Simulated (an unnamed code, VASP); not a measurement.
## Si9Ge55 (Si0.14Ge0.86, diamond-type random alloy) in two plane-wave programs

One calculation is typed for both programs; each brings its own data sets. How far apart do they land? The cell is invented: As first built, before any earlier steps moved the atoms or strained the cell (in the runner's words): 2x2x2 conventional cells of the Ge type (64 atoms: 9 Si, 55 Ge); Ge/Si share their sites, the best of 600 random draws by like-pair counts in two shells; start lattice by linear mixing of the end members' cells; atoms moved at random by 0.02 A. It may not be a known or stable phase. The cell is taken from a series of runs on this material, whose earlier steps may have relaxed, scaled, displaced or heated it; both programs get it as it stands.

Program: the unnamed code. Level of theory: plane waves, with VASP 6.6.1 beside it; PBE, spin-orbit coupling. Results are calculated unless marked as measured.

## 1. Starting point

The cell holds 64 atoms: 9 Si and 55 Ge. Cell: a = 11.269 Å, b = 11.269 Å, c = 11.269 Å, α = 90.0°, β = 90.0°, γ = 90.0°. It derives from Ge (Ge type, space group 227), repeated 2×2×2. As first built, before any earlier steps moved the atoms or strained the cell (in the runner's words): 2x2x2 conventional cells of the Ge type (64 atoms: 9 Si, 55 Ge); Ge/Si share their sites, the best of 600 random draws by like-pair counts in two shells; start lattice by linear mixing of the end members' cells; atoms moved at random by 0.02 A.

## 2. The unnamed code: single point, PBE, spin-orbit coupling

The unnamed code runs on its fully relativistic PAW (standard-fr) files.

A single point takes one fixed geometry, so differences don't come from the geometry; what else differs is listed under the comparison.

Contents of input.yaml:

```yaml
crystal:
  lattice:
    - [11.26865, -0.00029, -0.0007]
    - [-0.00029, 11.26906, -0.00026]
    - [-0.0007, -0.00026, 11.26877]
  atoms:
    - { symbol: Si, position: [0.37526, 0.87479, 0.3748] }
    - { symbol: Si, position: [0.99897, 0.50044, 0.75002] }
    - { symbol: Si, position: [0.37547, 0.87387, 0.87492] }
    - { symbol: Si, position: [0.50077, 0.25146, 0.99966] }
    - { symbol: Si, position: [0.74896, 0.50371, 0.99861] }
    - { symbol: Si, position: [0.87161, 0.6229, 0.12189] }
    - { symbol: Si, position: [0.50338, 0.50187, 0.75249] }
    - { symbol: Si, position: [0.62489, 0.62183, 0.87545] }
    - { symbol: Si, position: [0.74962, 0.50048, 0.50103] }
    - { symbol: Ge, position: [0.00023, 8.0e-05, 0.24956] }
    - { symbol: Ge, position: [0.12437, 0.37589, 0.12493] }
    - { symbol: Ge, position: [0.99932, 0.25146, 0.99925] }
    - { symbol: Ge, position: [0.12539, 0.1252, 0.37496] }
    - { symbol: Ge, position: [0.25263, 0.99803, 0.99776] }
    - { symbol: Ge, position: [0.37487, 0.3752, 0.37497] }
    - { symbol: Ge, position: [0.25019, 0.25012, 0.24898] }
    - { symbol: Ge, position: [0.37733, 0.12662, 0.12246] }
    - { symbol: Ge, position: [0.9999, 0.99952, 0.74989] }
    - { symbol: Ge, position: [0.12286, 0.37734, 0.62765] }
    - { symbol: Ge, position: [0.99951, 0.25151, 0.5002] }
    - { symbol: Ge, position: [0.12553, 0.12513, 0.87497] }
    - { symbol: Ge, position: [0.25209, 0.99817, 0.4978] }
    - { symbol: Ge, position: [0.37994, 0.37577, 0.87463] }
    - { symbol: Ge, position: [0.25078, 0.25133, 0.75022] }
    - { symbol: Ge, position: [0.37494, 0.12461, 0.625] }
    - { symbol: Ge, position: [0.99649, 0.50246, 0.24749] }
    - { symbol: Ge, position: [0.12548, 0.87426, 0.12441] }
    - { symbol: Ge, position: [0.99744, 0.74691, 0.00159] }
    - { symbol: Ge, position: [0.12478, 0.62569, 0.3743] }
    - { symbol: Ge, position: [0.25052, 0.49992, 0.999] }
    - { symbol: Ge, position: [0.25215, 0.75208, 0.25159] }
    - { symbol: Ge, position: [0.37552, 0.62626, 0.12433] }
    - { symbol: Ge, position: [0.12622, 0.87451, 0.62487] }
    - { symbol: Ge, position: [0.99937, 0.74899, 0.50109] }
    - { symbol: Ge, position: [0.12281, 0.62342, 0.87314] }
    - { symbol: Ge, position: [0.24993, 0.50061, 0.50143] }
    - { symbol: Ge, position: [0.25169, 0.7509, 0.75229] }
    - { symbol: Ge, position: [0.37796, 0.624, 0.62819] }
    - { symbol: Ge, position: [0.49814, 0.99809, 0.25097] }
    - { symbol: Ge, position: [0.62569, 0.37636, 0.11992] }
    - { symbol: Ge, position: [0.62417, 0.12513, 0.37492] }
    - { symbol: Ge, position: [0.74899, 0.00065, 0.00014] }
    - { symbol: Ge, position: [0.87207, 0.37781, 0.37633] }
    - { symbol: Ge, position: [0.74882, 0.25136, 0.24909] }
    - { symbol: Ge, position: [0.87485, 0.12579, 0.12493] }
    - { symbol: Ge, position: [0.49786, 0.99862, 0.75259] }
    - { symbol: Ge, position: [0.62508, 0.38001, 0.62562] }
    - { symbol: Ge, position: [0.50056, 0.25143, 0.50128] }
    - { symbol: Ge, position: [0.62251, 0.12734, 0.87675] }
    - { symbol: Ge, position: [0.74958, 0.99952, 0.50018] }
    - { symbol: Ge, position: [0.87434, 0.38042, 0.87536] }
    - { symbol: Ge, position: [0.74907, 0.25247, 0.75084] }
    - { symbol: Ge, position: [0.87426, 0.12579, 0.62552] }
    - { symbol: Ge, position: [0.50104, 0.49986, 0.24907] }
    - { symbol: Ge, position: [0.62429, 0.8734, 0.12435] }
    - { symbol: Ge, position: [0.50048, 0.74898, 0.99525] }
    - { symbol: Ge, position: [0.62715, 0.62341, 0.37648] }
    - { symbol: Ge, position: [0.87485, 0.87382, 0.3742] }
    - { symbol: Ge, position: [0.75148, 0.74678, 0.24743] }
    - { symbol: Ge, position: [0.62405, 0.87423, 0.62608] }
    - { symbol: Ge, position: [0.4987, 0.751, 0.49823] }
    - { symbol: Ge, position: [0.87363, 0.8736, 0.87505] }
    - { symbol: Ge, position: [0.74748, 0.74574, 0.75153] }
    - { symbol: Ge, position: [0.8744, 0.62104, 0.62543] }
kpoints:
  mp_grid: { grid: [1, 1, 1] }
hamiltonian:
  xc: pbe
  pseudopotentials: { kind: paw_fr }
scf:
  occupations: { method: fermi_dirac, width: 0.01 }
output:
  forces: true
  eigenvalues: true
magnetization:
  noncollinear: true
  spin_orbit: true
```

Command:

```console
$ dft run input.yaml --threads 32 --pin off --max-ram 143360MiB --backend cuda --events-out ev --progress --plain --runs-dir out
```

The log of the run:

```text
Engine: dft, aarch64-unknown-linux-gnu
Pseudopotentials: kind: paw_fr
Pseudopotential: Si, paw_fr, valence charge 4, recommended cutoff 420 eV (normal), Si.paw#standard-fr
Pseudopotential: Ge, paw_fr, valence charge 14, recommended cutoff 420 eV (normal), Ge.paw#standard-fr
non-collinear run that drives no moment, with spin-orbit: no starting moment large enough to seed its density (crystal.atoms[].spin), no starting occupations that ask for one, no magnetisation constraint and no magnetic field, so the semilocal B_xc is pinned to zero
device memory: the entry about to start is reckoned to put 17.4 GiB on a device that reports 182.5 GiB free
GPU FFT provider: cuFFT
GPU libraries: cuBLAS 13.8.1, cuFFT 12.4.0, cuSOLVER 12.3.2
GPU matrix products: emulated (plane waves: as basis.precision tells), large ones in fixed point in workspaces of 1.00 GiB
Crystal: 64 atoms, lattice volume = 1430.988 Å³
Basis set: ecut = 420 eV, 28017 PW (Γ), exchange–correlation on 160×160×160 points (8 copies of the dense FFT grid, shifted against one another)
Bands: 968, of which v1, the nominal top of the filled ones, is band 806 counted from 1 (805 counted from 0)
Magnetic group: BNS 1.2 (UNI 2), of the structure as read, at distance tolerance 1.1e-4 Å
k-points: 1
Projection manifold: j_resolved (fully-relativistic pseudo-atomic orbitals)
GPU buffer pool allocated for 512000 grid points (all kernels)
GPU transforms: local potential and band sums: pruned to the plane-wave sphere, on 75×75×75
spin=Noncollinear: Resta preconditioning applied to the charge; magnetization (m_x, m_y, m_z) channels mix plain (no charge-response kernel on spin).
SCF converged after 11 iterations
Magnetization: |M| = 0.0000 μB,  M = (+0.0000, +0.0000, +0.0000) μB
Absolute magnetization: 0.0000 μB (∫|m|)
  site 0: m = (+0.0000, +0.0000, +0.0000) μB, |m| = 0.0000 μB  (R = 0.99 Å)
  site 1: m = (+0.0000, +0.0000, +0.0000) μB, |m| = 0.0000 μB  (R = 0.99 Å)
  site 2: m = (+0.0000, +0.0000, +0.0000) μB, |m| = 0.0000 μB  (R = 0.99 Å)
  site 3: m = (+0.0000, +0.0000, +0.0000) μB, |m| = 0.0000 μB  (R = 0.99 Å)
  site 4: m = (+0.0000, +0.0000, +0.0000) μB, |m| = 0.0000 μB  (R = 0.98 Å)
  site 5: m = (+0.0000, +0.0000, +0.0000) μB, |m| = 0.0000 μB  (R = 0.98 Å)
  site 6: m = (+0.0000, +0.0000, +0.0000) μB, |m| = 0.0000 μB  (R = 0.98 Å)
  site 7: m = (+0.0000, +0.0000, +0.0000) μB, |m| = 0.0000 μB  (R = 0.98 Å)
  site 8: m = (+0.0000, +0.0000, +0.0000) μB, |m| = 0.0000 μB  (R = 0.99 Å)
  site 9: m = (+0.0000, +0.0000, +0.0000) μB, |m| = 0.0000 μB  (R = 1.01 Å)
  site 10: m = (+0.0000, +0.0000, +0.0000) μB, |m| = 0.0000 μB  (R = 1.01 Å)
  site 11: m = (+0.0000, +0.0000, +0.0000) μB, |m| = 0.0000 μB  (R = 1.01 Å)
  site 12: m = (+0.0000, +0.0000, +0.0000) μB, |m| = 0.0000 μB  (R = 1.01 Å)
  site 13: m = (+0.0000, +0.0000, +0.0000) μB, |m| = 0.0000 μB  (R = 0.99 Å)
  site 14: m = (+0.0000, +0.0000, +0.0000) μB, |m| = 0.0000 μB  (R = 1.01 Å)
  site 15: m = (+0.0000, +0.0000, +0.0000) μB, |m| = 0.0000 μB  (R = 1.01 Å)
  site 16: m = (+0.0000, +0.0000, +0.0000) μB, |m| = 0.0000 μB  (R = 1.00 Å)
  site 17: m = (+0.0000, +0.0000, +0.0000) μB, |m| = 0.0000 μB  (R = 1.01 Å)
  site 18: m = (+0.0000, +0.0000, +0.0000) μB, |m| = 0.0000 μB  (R = 0.99 Å)
  site 19: m = (+0.0000, +0.0000, +0.0000) μB, |m| = 0.0000 μB  (R = 1.01 Å)
  site 20: m = (+0.0000, +0.0000, +0.0000) μB, |m| = 0.0000 μB  (R = 1.01 Å)
  site 21: m = (+0.0000, +0.0000, +0.0000) μB, |m| = 0.0000 μB  (R = 0.99 Å)
  site 22: m = (+0.0000, +0.0000, +0.0000) μB, |m| = 0.0000 μB  (R = 0.99 Å)
  site 23: m = (+0.0000, +0.0000, +0.0000) μB, |m| = 0.0000 μB  (R = 1.01 Å)
[...]
site 56: m = (+0.0000, +0.0000, +0.0000) μB, |m| = 0.0000 μB  (R = 0.99 Å)
  site 57: m = (+0.0000, +0.0000, +0.0000) μB, |m| = 0.0000 μB  (R = 1.01 Å)
  site 58: m = (+0.0000, +0.0000, +0.0000) μB, |m| = 0.0000 μB  (R = 0.99 Å)
  site 59: m = (+0.0000, +0.0000, +0.0000) μB, |m| = 0.0000 μB  (R = 1.01 Å)
  site 60: m = (+0.0000, +0.0000, +0.0000) μB, |m| = 0.0000 μB  (R = 0.99 Å)
  site 61: m = (+0.0000, +0.0000, +0.0000) μB, |m| = 0.0000 μB  (R = 1.01 Å)
  site 62: m = (+0.0000, +0.0000, +0.0000) μB, |m| = 0.0000 μB  (R = 0.99 Å)
  site 63: m = (+0.0000, +0.0000, +0.0000) μB, |m| = 0.0000 μB  (R = 0.99 Å)
Free energy (F): -241942.041407 eV
Internal energy: -241942.041308 eV  (E = F + TS)
E sigma→0 (E₀):  -241942.041358 eV
Entropy (-TS):   -0.000099 eV (-0.002 meV/atom)
Fermi energy:    8.445859 eV
--- Forces (eV/Å), atoms counted from 1 ---
  max |Σ_I F_I| component: 1.04e-5 eV/Å
--- Band table (eV) ---
```

Elapsed: 2.7 s, on 1 × NVIDIA GB200 with 32 threads of Arm Neoverse V2, shared host; peak memory 1.7 GiB.

## 3. VASP: single point, PBE, spin-orbit coupling

The same cell, functional, mesh and smearing now go to VASP, with its own data sets.

Lines of VASP's logs that name or quote its potential files are left out.

Contents of INCAR:

```
SYSTEM = Si9Ge55
PREC = Accurate
ENCUT = 410
EDIFF = 1E-06
NELM = 200
ISMEAR = -1
SIGMA = 0.01
LREAL = Auto
ALGO = Normal
GGA = PE
LNONCOLLINEAR = .TRUE.
MAGMOM = 0 0 0 0 0 0 0 0 0 0 0 0 0 0 0 0 0 0 0 0 0 0 0 0 0 0 0 0 0 0 0 0 0 0 0 0 0 0 0 0 0 0 0 0 0 0 0 0 0 0 0 0 0 0 0 0 0 0 0 0 0 0 0 0 0 0 0 0 0 0 0 0 0 0 0 0 0 0 0 0 0 0 0 0 0 0 0 0 0 0 0 0 0 0 0 0 0 0 0 0 0 0 0 0 0 0 0 0 0 0 0 0 0 0 0 0 0 0 0 0 0 0 0 0 0 0 0 0 0 0 0 0 0 0 0 0 0 0 0 0 0 0 0 0 0 0 0 0 0 0 0 0 0 0 0 0 0 0 0 0 0 0 0 0 0 0 0 0 0 0 0 0 0 0 0 0 0 0 0 0 0 0 0 0 0 0 0 0 0 0 0 0
NBANDS = 998
GGA_COMPAT = .FALSE.
LASPH = .TRUE.
LSORBIT = .TRUE.
LORBIT = 11
LWAVE = .FALSE.
LCHARG = .FALSE.
ISIF = 2
EFERMI = MIDGAP
```

Contents of POSCAR:

```
Si9Ge55
1.0
   11.2686500000     -0.0002900000     -0.0007000000
   -0.0002900000     11.2690600000     -0.0002600000
   -0.0007000000     -0.0002600000     11.2687700000
Si Ge
9 55
Direct
    0.3752600000      0.8747900000      0.3748000000
    0.9989700000      0.5004400000      0.7500200000
    0.3754700000      0.8738700000      0.8749200000
    0.5007700000      0.2514600000      0.9996600000
    0.7489600000      0.5037100000      0.9986100000
    0.8716100000      0.6229000000      0.1218900000
    0.5033800000      0.5018700000      0.7524900000
    0.6248900000      0.6218300000      0.8754500000
    0.7496200000      0.5004800000      0.5010300000
    0.0002300000      0.0000800000      0.2495600000
    0.1243700000      0.3758900000      0.1249300000
    0.9993200000      0.2514600000      0.9992500000
    0.1253900000      0.1252000000      0.3749600000
    0.2526300000      0.9980300000      0.9977600000
    0.3748700000      0.3752000000      0.3749700000
    0.2501900000      0.2501200000      0.2489800000
    0.3773300000      0.1266200000      0.1224600000
    0.9999000000      0.9995200000      0.7498900000
    0.1228600000      0.3773400000      0.6276500000
    0.9995100000      0.2515100000      0.5002000000
    0.1255300000      0.1251300000      0.8749700000
    0.2520900000      0.9981700000      0.4978000000
    0.3799400000      0.3757700000      0.8746300000
    0.2507800000      0.2513300000      0.7502200000
    0.3749400000      0.1246100000      0.6250000000
    0.9964900000      0.5024600000      0.2474900000
    0.1254800000      0.8742600000      0.1244100000
    0.9974400000      0.7469100000      0.0015900000
    0.1247800000      0.6256900000      0.3743000000
    0.2505200000      0.4999200000      0.9990000000
    0.2521500000      0.7520800000      0.2515900000
    0.3755200000      0.6262600000      0.1243300000
    0.1262200000      0.8745100000      0.6248700000
    0.9993700000      0.7489900000      0.5010900000
    0.1228100000      0.6234200000      0.8731400000
    0.2499300000      0.5006100000      0.5014300000
    0.2516900000      0.7509000000      0.7522900000
    0.3779600000      0.6240000000      0.6281900000
    0.4981400000      0.9980900000      0.2509700000
    0.6256900000      0.3763600000      0.1199200000
    0.6241700000      0.1251300000      0.3749200000
    0.7489900000      0.0006500000      0.0001400000
    0.8720700000      0.3778100000      0.3763300000
    0.7488200000      0.2513600000      0.2490900000
    0.8748500000      0.1257900000      0.1249300000
    0.4978600000      0.9986200000      0.7525900000
    0.6250800000      0.3800100000      0.6256200000
    0.5005600000      0.2514300000      0.5012800000
    0.6225100000      0.1273400000      0.8767500000
    0.7495800000      0.9995200000      0.5001800000
    0.8743400000      0.3804200000      0.8753600000
    0.7490700000      0.2524700000      0.7508400000
    0.8742600000      0.1257900000      0.6255200000
    0.5010400000      0.4998600000      0.2490700000
    0.6242900000      0.8734000000      0.1243500000
    0.5004800000      0.7489800000      0.9952500000
    0.6271500000      0.6234100000      0.3764800000
    0.8748500000      0.8738200000      0.3742000000
    0.7514800000      0.7467800000      0.2474300000
    0.6240500000      0.8742300000      0.6260800000
    0.4987000000      0.7510000000      0.4982300000
    0.8736300000      0.8736000000      0.8750500000
    0.7474800000      0.7457400000      0.7515300000
    0.8744000000      0.6210400000      0.6254300000
```

Contents of KPOINTS:

```
Automatic mesh
0
Gamma
1 1 1
0 0 0
```

PAW data sets: Si and Ge_d (PBE family, release 64).

Command:

```console
$ export OMP_NUM_THREADS=3
$ mpirun -np 1 vasp_ncl
```

The log of the run:

```text
[banner, memory and clock lines left out]
running    1 mpi-ranks, on    1 nodes
[...]
Offloading initialized ...    1 GPUs detected
[...]
LDA part: xc-table for (Slater+PW92), standard interpolation
 POSCAR, INCAR and KPOINTS ok, starting setup
[...]
entering main loop
       N       E                     dE             d eps       ncg     rms          rms(c)
DAV:   1     0.130757034708E+05    0.13076E+05   -0.25264E+05  2036   0.381E+03
DAV:   2     0.259099251322E+04   -0.10485E+05   -0.10144E+05  1996   0.877E+02
DAV:   3     0.120468822573E+03   -0.24705E+04   -0.23231E+04  2028   0.260E+02
DAV:   4    -0.264048120957E+03   -0.38452E+03   -0.35715E+03  2248   0.106E+02
[...]
DAV:  16    -0.288015353477E+03   -0.58479E-05   -0.27564E-05  2200   0.338E-02    0.252E-03
DAV:  17    -0.288015355426E+03   -0.19489E-05   -0.12650E-05  2048   0.202E-02    0.168E-03
DAV:  18    -0.288015356079E+03   -0.65338E-06   -0.29190E-06  1840   0.122E-02
   1 F= -.28801536E+03 E0= -.28801531E+03  d E =-.836927E-04  mag=    -0.0000    -0.0000    -0.0000
```

Hardware: 1 × NVIDIA H100 80GB HBM3 (shared with other runs) with 1 MPI rank × 3 threads of AMD EPYC 7R13 (Zen 3), shared host.

From OUTCAR (step 3):

```text
 magnetization (x)
# of ion       s       p       d       tot
------------------------------------------
    1       -0.000   0.000   0.000  -0.000
    2       -0.000   0.000   0.000   0.000
    3        0.000  -0.000   0.000  -0.000
    4        0.000   0.000   0.000   0.000
    5       -0.000  -0.000   0.000  -0.000
    6        0.000  -0.000   0.000   0.000
    7       -0.000  -0.000   0.000  -0.000
    8        0.000   0.000   0.000   0.000
    9        0.000   0.000   0.000   0.000
   10        0.000   0.000   0.000   0.000
   11       -0.000  -0.000   0.000  -0.000
   12       -0.000  -0.000  -0.000  -0.000
   13       -0.000  -0.000   0.000  -0.000
[...]
--------------------------------------------------
tot          0.000  -0.000   0.000   0.000

 magnetization (y)
# of ion       s       p       d       tot
------------------------------------------
    1        0.000   0.000   0.000   0.000
    2        0.000   0.000   0.000   0.000
    3        0.000   0.000   0.000   0.000
    4       -0.000  -0.000   0.000  -0.000
    5       -0.000  -0.000   0.000  -0.000
    6        0.000  -0.000   0.000  -0.000
    7        0.000   0.000   0.000   0.000
    8        0.000   0.000   0.000   0.000
    9        0.000   0.000   0.000   0.000
   10        0.000   0.000  -0.000   0.000
   11        0.000   0.000  -0.000   0.000
   12        0.000   0.000  -0.000   0.000
   13       -0.000  -0.000  -0.000  -0.000
[...]
--------------------------------------------------
tot          0.000  -0.000  -0.000  -0.000

 magnetization (z)
# of ion       s       p       d       tot
------------------------------------------
    1        0.000  -0.000   0.000  -0.000
    2       -0.000  -0.000   0.000  -0.000
    3       -0.000   0.000   0.000   0.000
    4       -0.000  -0.000   0.000  -0.000
    5       -0.000  -0.000   0.000  -0.000
    6        0.000   0.000   0.000   0.000
    7        0.000  -0.000   0.000  -0.000
    8        0.000   0.000   0.000   0.000
    9       -0.000  -0.000   0.000  -0.000
   10        0.000  -0.000  -0.000  -0.000
   11        0.000   0.000   0.000   0.000
   12       -0.000  -0.000  -0.000  -0.000
   13       -0.000  -0.000   0.000  -0.000
[...]
--------------------------------------------------
tot          0.000  -0.000   0.000   0.000

[... 1 further part left out ...]
```

The run ends at a pressure of 2.58 GPa, with forces up to 0.078 eV/Å.

## 4. Comparison

Known differences besides the potentials themselves: spin-orbit coupling enters by fully relativistic files in the unnamed code and inside the spheres in VASP; the cutoff is 420 eV in the unnamed code and 410 eV in VASP (PREC = Accurate, projectors in real space). Total energies have different zeros and are not compared.

Compared:

| quantity | unnamed code | VASP | difference |
| --- | --- | --- | --- |
| gap on the k mesh (eV) | 0.171 | 0.174 | -0.004 |

The largest component of a force difference here is 5 meV/Å. A gap on the mesh is an upper bound, since the band edges may lie between its points.

## 5. Summary of results

```yaml
difference_in_gap_on_the_k_mesh_single_point_pbe_spin_orbit_coupling: -0.0037 eV
```

In words: The difference in gap on the k mesh is -0.0037 eV (single point, PBE, spin-orbit coupling), within the 0.08 eV picked in this series as the mark of a large difference. Such differences can come from data sets, numerical settings and the points named under the comparisons, not from the functional's error against experiment.

[Lines on the potential files, build, host, timing and source positions are cut from VASP's logs without a mark.]

[Logs are printed without paths, hosts, clocks, repeated set-up lines and the standing remarks that a program may print on its own settings, such as how far it seeks lower states.]

[Hosts, paths, dates, database ids (printed as entryN), source tags and the programs' standing remarks are cut or masked in the printed files.]

[VASP runs that did not converge can be left out without a line of their own.]
